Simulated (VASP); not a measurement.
# AlSi16C15 (a cell with a defect) in VASP: notebook, part 2 of 2

VASP 6.6.1. Earlier steps stand in the parts before.

### Step 3. Single point, PBE, collinear spin

INCAR reads:

```
SYSTEM = AlSi16C15
PREC = Accurate
ENCUT = 520
EDIFF = 1E-6
ISMEAR = -1
SIGMA = 0.01
LREAL = Auto
LASPH = .TRUE.
NELM = 200
ALGO = Normal
ISIF = 2
LWAVE = .FALSE.
LCHARG = .TRUE.
ISPIN = 2
MAGMOM = 0 0 0.06 0 0.01 -0.01 0.05 0 0.01 -0.01 -0.01 -0.01 -0.01 -0.01 0.07 0 0.13 0 0.01 0 0.12 0 0.01 0 0.12 0 -0.03 -0.01 0 0.01 0 0.17
LORBIT = 11
NUPDOWN = 1.0
GGA = PE
LELF = .TRUE.
LVHAR = .TRUE.
NBANDS = 90
GGA_COMPAT = .FALSE.
```

KPOINTS reads:

```
regular mesh
0
G
  1 1 1
  0 0 0
```

POSCAR reads:

```
AlSi16C15
1.0
    6.1879230256      0.0000000581      0.0000000000
   -3.0939615631      5.3588985078      0.0000000000
    0.0000000000      0.0000000000     10.1287833594
Si C Al
16 15 1
Direct
    0.3333494077      0.1663885916      0.9382410665
    0.1670334254      0.3339379071      0.4268845789
    0.0214084700      0.0329330108      0.6728352522
    0.0006745130      0.0041255380      0.1914808153
    0.3328856016      0.6625795120      0.9402482241
    0.1678764472      0.8357158370      0.4360355177
    0.0275455579      0.4699088304      0.6710522081
    0.0010740122      0.4974100382      0.1915759951
    0.8368220398      0.1655015653      0.9400910119
    0.6640877280      0.3316648596      0.4360647392
    0.4993632876     -0.0002898773      0.6883547715
    0.4987789284      0.0003732698      0.1863537752
    0.8347210153      0.6640991228      0.9729641395
    0.6655149941      0.8346892118      0.4360201983
    0.4686417606      0.4802593097      0.6736989094
    0.4950321653      0.4989075807      0.1914878182
    0.3353189301      0.1661317720      0.7502635218
    0.1655703199      0.3344972538      0.2491242439
    0.0046367022      0.0087120852      0.4903236635
    0.0064918976      0.0093901937      0.0091205890
    0.3362623550      0.6672367251      0.7523283883
    0.1659797043      0.8346148574      0.2501279824
    0.0030947810      0.4969391367      0.4912824343
    0.0052392836      0.4929532939      0.0096408065
    0.8319023667      0.1617292398      0.7520770618
    0.6641784701      0.3332602786      0.2501239807
    0.5000100201     -0.0004542031      0.5017023072
    0.5002802867     -0.0005645860     -0.0005886713
    0.6640553555      0.8356762078      0.2502487080
    0.4929326860      0.4956474563      0.4909354983
    0.4889805775      0.4933110684      0.0092527483
    0.8410252525      0.6621249316      0.7589339629
```

Potentials or basis: VASP PAW PBE potentials, release 64 (Si, C, Al).

Command:

```bash
$ cat potpaw_PBE.64/Si/POTCAR potpaw_PBE.64/C/POTCAR potpaw_PBE.64/Al/POTCAR > POTCAR
$ mpirun -np 1 vasp_gam > vasp.out
```

OUTCAR:

```text
SYSTEM = AlSi16C15
   PREC = Accurate
   ENCUT = 520
   EDIFF = 1E-6
   ISMEAR = -1
   LREAL = Auto
   LASPH = .TRUE.
   NELM = 200
   ISIF = 2
   ISPIN = 2
   LORBIT = 11
   NUPDOWN = 1.0
   GGA = PE

 ion  position               nearest neighbor table
   1  0.333  0.166  0.938-  20 1.89  28 1.89  31 1.89  17 1.90   9 3.07   5 3.07  12 3.08  11 3.10
                            13 3.11   5 3.12  13 3.12   9 3.12  16 3.12   4 3.12
   2  0.167  0.334  0.427-  18 1.80  19 1.86  30 1.86  23 1.87   7 2.88  16 2.96   8 2.97   3 2.97
                             4 2.97  15 2.98  10 3.08   6 3.09  14 3.09  14 3.10   6 3.10  10 3.11
   3  0.021  0.033  0.673-  19 1.85  17 1.86  25 1.89  32 2.17   7 2.69  15 2.77   2 2.97   6 3.03
                            14 3.07  11 3.07  11 3.14
   4  0.001  0.004  0.191-  20 1.85  18 1.86  22 1.89  29 1.90  13 2.87   2 2.97   8 3.05  14 3.06
                            16 3.06   6 3.06   9 3.09  12 3.09  12 3.09   1 3.12  16 3.13   8 3.14
   5  0.333  0.663  0.940-  31 1.88  24 1.89  28 1.90  21 1.90   1 3.07   9 3.07  12 3.08  16 3.09
                            13 3.11   8 3.11   9 3.12   1 3.12  13 3.12  11 3.13
   6  0.168  0.836  0.436-  22 1.88  19 1.88  23 1.90  27 1.90   3 3.03   4 3.06   8 3.07  10 3.07
                            14 3.08   2 3.09  12 3.09   7 3.09   2 3.10  14 3.11  11 3.11  10 3.12
   7  0.028  0.470  0.671-  23 1.84  25 1.86  21 1.87  32 2.22   3 2.69  15 2.70   2 2.88  10 3.09
                             6 3.09  11 3.11  11 3.12
   8  0.001  0.497  0.192-  24 1.84  18 1.85  26 1.90  22 1.90  13 2.84   2 2.97   4 3.05  16 3.05
                            10 3.06   6 3.07  12 3.09  12 3.10   5 3.11   9 3.11  16 3.14   4 3.14
[... 455 lines left out ...]
 POSITION                                       TOTAL-FORCE (eV/Angst)
 -----------------------------------------------------------------------------------
      1.54794      0.89166      9.50324         0.205293     -0.106486      0.908439
      0.00040      1.78954      4.32382        -0.183159      0.122760      1.540914
      0.03058      0.17648      6.81500        -0.535111      3.581223     -1.778363
     -0.00859      0.02211      1.93947         0.058357      0.077219      0.478840
      0.00987      3.55070      9.52357        -0.026117      0.502438      0.516524
     -1.54687      4.47852      4.41651        -0.393354     -0.508996      0.030290
[... 24 lines left out ...]
      1.49949      2.64360      0.09372         0.536853      0.210539     -0.551113
      3.15561      3.54826      7.68708         0.623452     -0.387691      0.186031
 -----------------------------------------------------------------------------------
    total drift:                               -0.000756      0.016447     -0.033162

  FREE ENERGIE OF THE ION-ELECTRON SYSTEM (eV)
  ---------------------------------------------------
  free  energy   TOTEN  =      -208.4938910440 eV

  energy  without entropy=     -208.4938910387  energy(sigma->0) =     -208.49389104

 total charge

# of ion       s       p       d       tot
------------------------------------------
    1        0.670   0.970   0.000   1.641
    2        0.682   1.023   0.000   1.705
    3        0.717   1.031   0.000   1.748
    4        0.666   0.991   0.000   1.657
    5        0.670   0.973   0.000   1.643
    6        0.663   0.984   0.000   1.647
[... 24 lines left out ...]
   31        0.790   1.797   0.000   2.586
   32        0.504   0.582   0.000   1.086
--------------------------------------------------
tot         23.287  43.449   0.000  66.736

 magnetization (x)

# of ion       s       p       d       tot
------------------------------------------
    1        0.002   0.003   0.000   0.005
    2       -0.003   0.010   0.000   0.007
    3        0.016   0.097   0.000   0.112
    4       -0.002   0.001   0.000  -0.001
    5        0.001   0.004   0.000   0.005
    6       -0.000  -0.009   0.000  -0.010
[... 24 lines left out ...]
   31        0.002   0.002   0.000   0.004
   32       -0.003   0.157   0.000   0.154
--------------------------------------------------
tot         -0.041   0.749   0.000   0.709
```

OSZICAR:

```text
N       E                     dE             d eps       ncg     rms          rms(c)
DAV:   1     0.855135722856E+03    0.85514E+03   -0.63831E+04   360   0.133E+03
DAV:   2    -0.120433056311E+03   -0.97557E+03   -0.87897E+03   544   0.265E+02
[... 17 lines left out ...]
DAV:  20    -0.208493916738E+03    0.79725E-05   -0.15785E-05   424   0.119E-02    0.275E-02
DAV:  21    -0.208493904408E+03    0.12330E-04   -0.66086E-06   416   0.948E-03    0.187E-02
DAV:  22    -0.208493894639E+03    0.97685E-05   -0.14971E-05   448   0.125E-02    0.928E-03
DAV:  23    -0.208493892475E+03    0.21639E-05   -0.66546E-06   448   0.759E-03    0.590E-03
DAV:  24    -0.208493891431E+03    0.10448E-05   -0.10667E-06   296   0.386E-03    0.300E-03
DAV:  25    -0.208493891044E+03    0.38657E-06   -0.16617E-06   320   0.425E-03
   1 F= -.20849389E+03 E0= -.20849389E+03  d E =-.537082E-08  mag=     1.0000
```

Wall time 6.7 min (1 thread of Intel Xeon 8481C, shared host); peak memory 0.55 GiB.

Results:

```
Free energy                                           : -208.4939 eV
Pressure                                              : 15.1 GPa
Largest force                                         : 4.034 eV/Å
Net moment                                            : 1.00 μB per cell
Site moments                                          : Si +0.01, +0.11, -0.00, -0.01, +0.09, -0.03, -0.02 (each value once); C +0.11, +0.00, +0.01, +0.10, -0.00, -0.02, -0.01 (each value once); Al +0.15 μB
Valence electrons inside the program's atomic spheres : Si 1.64, 1.71, 1.75, 1.66, 1.65, 1.77, 1.79 (each value once); C 2.58, 2.67, 2.60, 2.59, 2.55, 2.57, 2.56 (each value once); Al 1.09
```

Forces on the atoms (eV/Å):
```
Si   0.205 -0.106  0.908
Si  -0.183  0.123  1.541
Si  -0.535  3.581 -1.778
Si   0.058  0.077  0.479
Si  -0.026  0.502  0.517
Si  -0.393 -0.509  0.030
Si   2.431 -1.342 -1.484
Si  -0.127  0.113  0.591
Si  -0.459 -0.217  0.529
Si   0.260  0.600  0.039
Si   0.346 -0.185  0.457
Si  -0.169  0.110  0.587
Si  -0.321  0.150  2.063
Si   0.574 -0.336  0.076
Si  -3.336 -1.279 -1.776
Si  -0.012 -0.061  0.466
C    1.050 -0.590  0.517
C    0.171 -0.136 -0.222
C   -0.083 -0.643 -0.094
C    0.024 -0.503 -0.514
C    0.305  1.379  0.346
C    0.142 -0.119 -0.532
C   -0.534  0.301 -0.463
C   -0.191  0.119 -0.494
C   -1.042 -1.045  0.378
C    0.173 -0.089 -0.522
C   -0.135  0.063  0.154
C    0.096 -0.075 -0.750
C    0.163 -0.098 -0.584
C    0.389  0.394 -0.103
C    0.537  0.211 -0.551
Al   0.623 -0.388  0.186
```

Caveat: the k points lie up to 1.17 Å⁻¹ apart, too coarse for converged energies, forces and pressures; the total moment is fixed, so each spin has its own Fermi level and the state may be an excited one.
